Rietveld refinement of a Cu Kα diffraction pattern from commercial titanium powder gave the cell of hexagonal α-titanium, the starting material for hot-pressed composites ("Residual Stress Induced by Addition of Nanosized TiC in Titanium Matrix Composite", 2022, doi:10.3390/ma15072517). Both edges are measured values, presumably at room temperature:

| quantity, as the paper describes it | measured | unit | conditions | method | source |
| --- | --- | --- | --- | --- | --- |
| a of alpha-Ti | 2.951 | Å | – | XRD, Rietveld refinement | this paper |
| c of alpha-Ti | 4.686 | Å | – | XRD, Rietveld refinement | this paper |

The local density approximation (LDA) misses them by the most: its cell, relaxed with VASP, is 9.1 % too small in volume. Every level errs on the short side, and by a larger percentage in c than in a:

| quantity | level | computed | measured | computed − measured |
| --- | --- | --- | --- | --- |
| lattice constant a (Å) | PBE, coarse k mesh, 300 eV | 2.927 | 2.951 | −0.024 (−0.8 %) |
|  | LDA | 2.865 |  | −0.086 (−2.9 %) |
|  | PBE | 2.937 |  | −0.014 (−0.5 %) |
|  | PBE+D3(BJ) | 2.887 |  | −0.064 (−2.2 %) |
|  | PBEsol | 2.902 |  | −0.049 (−1.7 %) |
|  | r2SCAN | 2.940 |  | −0.011 (−0.4 %) |
|  | AM05 | 2.902 |  | −0.049 (−1.7 %) |
| lattice constant c (Å) | PBE, coarse k mesh, 300 eV | 4.607 | 4.686 | −0.079 (−1.7 %) |
|  | LDA | 4.523 |  | −0.163 (−3.5 %) |
|  | PBE | 4.645 |  | −0.041 (−0.9 %) |
|  | PBE+D3(BJ) | 4.561 |  | −0.125 (−2.7 %) |
|  | PBEsol | 4.575 |  | −0.111 (−2.4 %) |
|  | r2SCAN | 4.642 |  | −0.044 (−0.9 %) |
|  | AM05 | 4.583 |  | −0.103 (−2.2 %) |

LDA was expected to overbind and PBE to loosen the lattice. PBEsol and AM05 are gradient corrections suited to solids, D3(BJ) adds pairwise dispersion to PBE, and r2SCAN adds the kinetic-energy density at a higher expected cost. An RPBE relaxation, which would probably have given a longer cell than PBE, was planned but did not finish in time.

The first suspect is the calculation itself. In the PBEsol run below, `ISIF = 3` frees the cell along with the atoms and `GGA = PS` selects the functional. The edges are read from the last direct lattice vectors.

Input:

```
=== INCAR ===
PREC     = Accurate       # precision mode
ENCUT    = 600            # plane-wave cutoff, eV
EDIFF    = 1E-6           # SCF threshold, eV
ISMEAR   = 1              # smearing method
SIGMA    = 0.1            # smearing width, eV
LREAL    = False          # projectors in reciprocal space
LASPH    = True           # aspherical terms in the spheres
NELM     = 80             # most SCF steps
ALGO     = Normal         # electronic algorithm
ISIF     = 3              # what is computed and relaxed
LWAVE    = False          # write WAVECAR
LCHARG   = False          # write CHGCAR
GGA      = PS             # functional
IBRION   = 2              # ionic algorithm
NSW      = 90             # ionic steps
EDIFFG   = -0.01          # ionic threshold
=== KPOINTS ===
Automatic mesh
0
Gamma
  15 15 8
=== POSCAR ===
Ti
1.0
    2.9500000000      0.0000000000      0.0000000000
   -1.4750000000      2.5547749412      0.0000000000
    0.0000000000      0.0000000000      4.6800000000
Ti
2
Direct
    0.3333333333      0.6666666667      0.2500000000
    0.6666666667      0.3333333333      0.7500000000
=== PAW datasets ===
Ti_sv (PBE set)
```

Run as:

```
mpirun -np 1 vasp_std > vasp.out
```

Output ([...] marks what is left out):

```
--- OSZICAR ---
   1 F= -.16641962E+02 E0= -.16642174E+02  d E =-.166420E+02
   2 F= -.16658589E+02 E0= -.16658686E+02  d E =-.166264E-01
   3 F= -.16678957E+02 E0= -.16678977E+02  d E =-.369945E-01
[...]
   5 F= -.16679032E+02 E0= -.16679086E+02  d E =-.860295E-04
   6 F= -.16679038E+02 E0= -.16679116E+02  d E =-.917809E-04
   7 F= -.16679068E+02 E0= -.16679195E+02  d E =-.307470E-04
--- OUTCAR ---
The static configuration has the point symmetry D_3d.
 Subroutine INISYM returns: Found 24 space group operations
 Found    135 irreducible k-points:
   k-points           NKPTS =    135   k-points in BZ     NKDIM =    135   number of bands    NBANDS=     16
[...]
  in kB       -0.6298729     -0.6298729      0.1788241      0.0000000      0.0000000      0.0000000
  external PRESSURE =      -0.3603072 kB  Pullay stress =       0.0000000 kB
[...]
 VOLUME and BASIS-vectors are now :
  energy-cutoff  :      600.00
  volume of cell :       33.37
      direct lattice vectors                 reciprocal lattice vectors
     2.902100012  0.000000000  0.000000000     0.344578063  0.198942237  0.000000000
    -1.451050006  2.513292335  0.000000000     0.000000000  0.397884475  0.000000000
     0.000000000 -0.000000000  4.575014202     0.000000000 -0.000000000  0.218578556
[...]
 POSITION                                       TOTAL-FORCE (eV/Angst)
     -0.00000      1.67553      1.14375         0.000000      0.000000      0.000000
      1.45105      0.83776      3.43126        -0.000000     -0.000000      0.000000
[...]
  FREE ENERGIE OF THE ION-ELECTRON SYSTEM (eV)
  free  energy   TOTEN  =       -16.6790682635 eV
  energy  without entropy=      -16.6794492420  energy(sigma->0) =      -16.67919526
[...]
 reached required accuracy - stopping structural energy minimisation
[...]
```

The run used 3.2 min of wall time (3.2 min of CPU time) on 1 MPI rank of Intel Xeon Platinum 8488C (Sapphire Rapids), shared host; peak memory 0.22 GiB.

The relaxation reached its threshold with −0.36 kB of pressure left. Against a bulk modulus of roughly 110 GPa, that is worth about 0.01 % in length. The final cells of the other levels are similarly free of pressure, so unfinished relaxation explains none of the misses. The PBE-made dataset treats the 3s and 3p electrons as valence, so its frozen core should matter little here.

The next suspect is the model of static nuclei. Zero-point and thermal motion typically lengthen a lattice by 0.1 to 0.5 % at room temperature, which has the right sign. Even the upper figure leaves PBEsol and AM05 more than 1 % short in a and more than 1.5 % short in c, with LDA and PBE+D3(BJ) further off. Spin–orbit coupling, also absent, is weak in so light a metal. For these four levels the functional is therefore the likely main cause: PBEsol and AM05 are known to make 3d metals too compact. With D3 the step is visible directly, since at equal settings it shortens PBE's a by 0.050 Å and c by 0.084 Å, when PBE was already short. Pairwise attraction that ignores metallic screening is a plausible reason.

The r2SCAN run shown next restarts from a relaxed cell with tighter thresholds and needs only one ionic step.

The input, as changes against the previous one (- removed, + added):

```diff
-INCAR: EDIFF = 1E-6
-INCAR: EDIFFG = -0.01
+INCAR: EDIFF = 1E-7
+INCAR: EDIFFG = -0.005
-INCAR: GGA = PS
+INCAR: LMIXTAU = T
+INCAR: METAGGA = R2SCAN
-POSCAR: 2.95000 0.00000 0.00000
-POSCAR: -1.47500 2.55477 0.00000
-POSCAR: 0.00000 0.00000 4.68000
+POSCAR: 2.93958 -0.00000 -0.00000
+POSCAR: -1.46979 2.54575 -0.00000
+POSCAR: -0.00000 -0.00000 4.64199
+PAW: [the cell comes from an earlier relaxation]
```

Run as:

```
mpirun -np 1 vasp_std > vasp.out
```

Printed output ([...] marks what is left out):

```
--- OSZICAR ---
N       E                     dE             d eps       ncg     rms          rms(c)
[...]
DAV:  23    -0.259021234000E+02    0.12248E-06   -0.16003E-08  2400   0.117E-03    0.217E-04
DAV:  24    -0.259021234010E+02   -0.10450E-08   -0.77195E-09  2352   0.961E-04
   1 F= -.25902123E+02 E0= -.25902364E+02  d E =-.259021E+02
--- OUTCAR ---
The static configuration has the point symmetry D_3d.
 Subroutine INISYM returns: Found 24 space group operations
 Found    135 irreducible k-points:
   k-points           NKPTS =    135   k-points in BZ     NKDIM =    135   number of bands    NBANDS=     16
[...]
  in kB       -0.3929194     -0.3929194     -0.4219206      0.0000000      0.0000000      0.0000000
  external PRESSURE =      -0.4025865 kB  Pullay stress =       0.0000000 kB
[...]
 VOLUME and BASIS-vectors are now :
  energy-cutoff  :      600.00
  volume of cell :       34.74
      direct lattice vectors                 reciprocal lattice vectors
     2.939581001  0.000000000  0.000000000     0.340184536  0.196405634  0.000000000
    -1.469790500  2.545751823  0.000000000     0.000000000  0.392811267  0.000000000
     0.000000000  0.000000000  4.641991715     0.000000000  0.000000000  0.215424771
[...]
 POSITION                                       TOTAL-FORCE (eV/Angst)
     -0.00000      1.69717      1.16050         0.000000     -0.000000      0.000000
      1.46979      0.84858      3.48149        -0.000000      0.000000      0.000000
[...]
  FREE ENERGIE OF THE ION-ELECTRON SYSTEM (eV)
  free  energy   TOTEN  =       -25.9021234010 eV
  energy  without entropy=      -25.9028437705  energy(sigma->0) =      -25.90236352
[...]
 reached required accuracy - stopping structural energy minimisation
[...]
```

It took 4 min of wall time (3.7 min of CPU time) on 1 MPI rank of Intel Xeon Platinum 8488C (Sapphire Rapids), shared host; peak memory 0.21 GiB.

It lands within 0.003 Å of PBE on both edges, too close to rank the two. For either, only the upper end of the thermal allowance would cover the miss in a, and not even that the miss in c; titanium expands little on heating, so its own shift probably lies in the lower half of the range. The two r2SCAN relaxations took about 15 CPU minutes together, against about 4 for PBEsol on the same processor type and mesh.

All levels but one share the same mesh and a 600 eV cutoff. The exception, coarse PBE, differs from the full PBE level in more than its mesh and 300 eV cutoff: it also uses the smaller Ti dataset, with 3s and 3p frozen. Together these changes shorten c by 0.038 Å and a by 0.010 Å, and the two results cannot say which change matters most.

The measurement offers little relief. The paper gives no error for either edge, reports no internal standard and does not state the powder's purity, but the edges agree within 0.001 Å with the reference values that it lists; c equals its reference to the last digit, so the refinement may add little to it. Its TiC powder, refined the same way, came out 0.4 % below a reference given only as 4.33 Å. A shortage of carbon is the likelier cause, and a calibration error shared by titanium would only make the true cell longer and the misses larger. The sintered samples all have a longer c than the powder, between 4.70 and 4.72 Å. The authors suggest that residual stress may enlarge c, but the compression they measured in the pure sinter, at most about 216 MPa, implies elastic strains of roughly 0.2 %, whereas c grew by 0.5 %. Dissolved carbon, oxygen or nitrogen may contribute, though this is conjecture.

What remains is the shape of the cell. The measured c/a is 1.588; the computed ratios are 1.574 for coarse PBE, 1.576 for PBEsol, 1.579 for LDA, r2SCAN and AM05, 1.580 for PBE+D3(BJ) and 1.582 for PBE. Expansion that is equal along both axes cannot repair this. The ratio depends on details of the electronic states near the Fermi level, so a PBE relaxation with a denser mesh and narrower smearing would show how much of the deficit is numerical.
